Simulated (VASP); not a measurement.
**MnAs (NiAs type): computed properties**

These are PBE GGA, VASP's PBE PAW potentials (set 64) (plane waves; VASP 6.6.1) values and carry that method's errors.

For MnAs, the space group is P6_3/mmc (194). The cell comes out as a = b = 3.646 Å, c = 5.497 Å, α = β = 90.00°, γ = 120.00°, the volume per atom comes out as 15.82 Å³/atom and the band gap (over mesh and band path) is none (metal, semimetal or under 0.01 eV). The cell moment is 5.57 μB and the density is 6.81 g/cm³.

```
CELL_PARAMETERS angstrom
      1.82314    -3.15777     0.00000
      1.82314     3.15777     0.00000
      0.00000     0.00000     5.49657
ATOMIC_POSITIONS crystal
  Mn 0.00000 0.00000 0.50000
  Mn 0.00000 0.00000 0.00000
  As 0.33333 0.66667 0.25000
  As 0.66667 0.33333 0.75000
```
Starting moments (μB, in the order of the record's atoms Mn Mn As As): 2.9 2.9 -0.1 -0.1.

Measured: a 3.722 Å (computed value off by -2.0 %), c 5.702 Å (computed value off by -3.6 %), as given by J. N. Gonçalves et al., Physical Review B (2011), arXiv:1402.0352. The calculation is for a static lattice, while the measured a, c hold thermal and zero-point effects, which are part of the difference.

The compound is MnAs in the NiAs type structure. It was relaxed first, which changed the volume by -7 %. Symmetry was kept, so distortions that lower it aren't found.
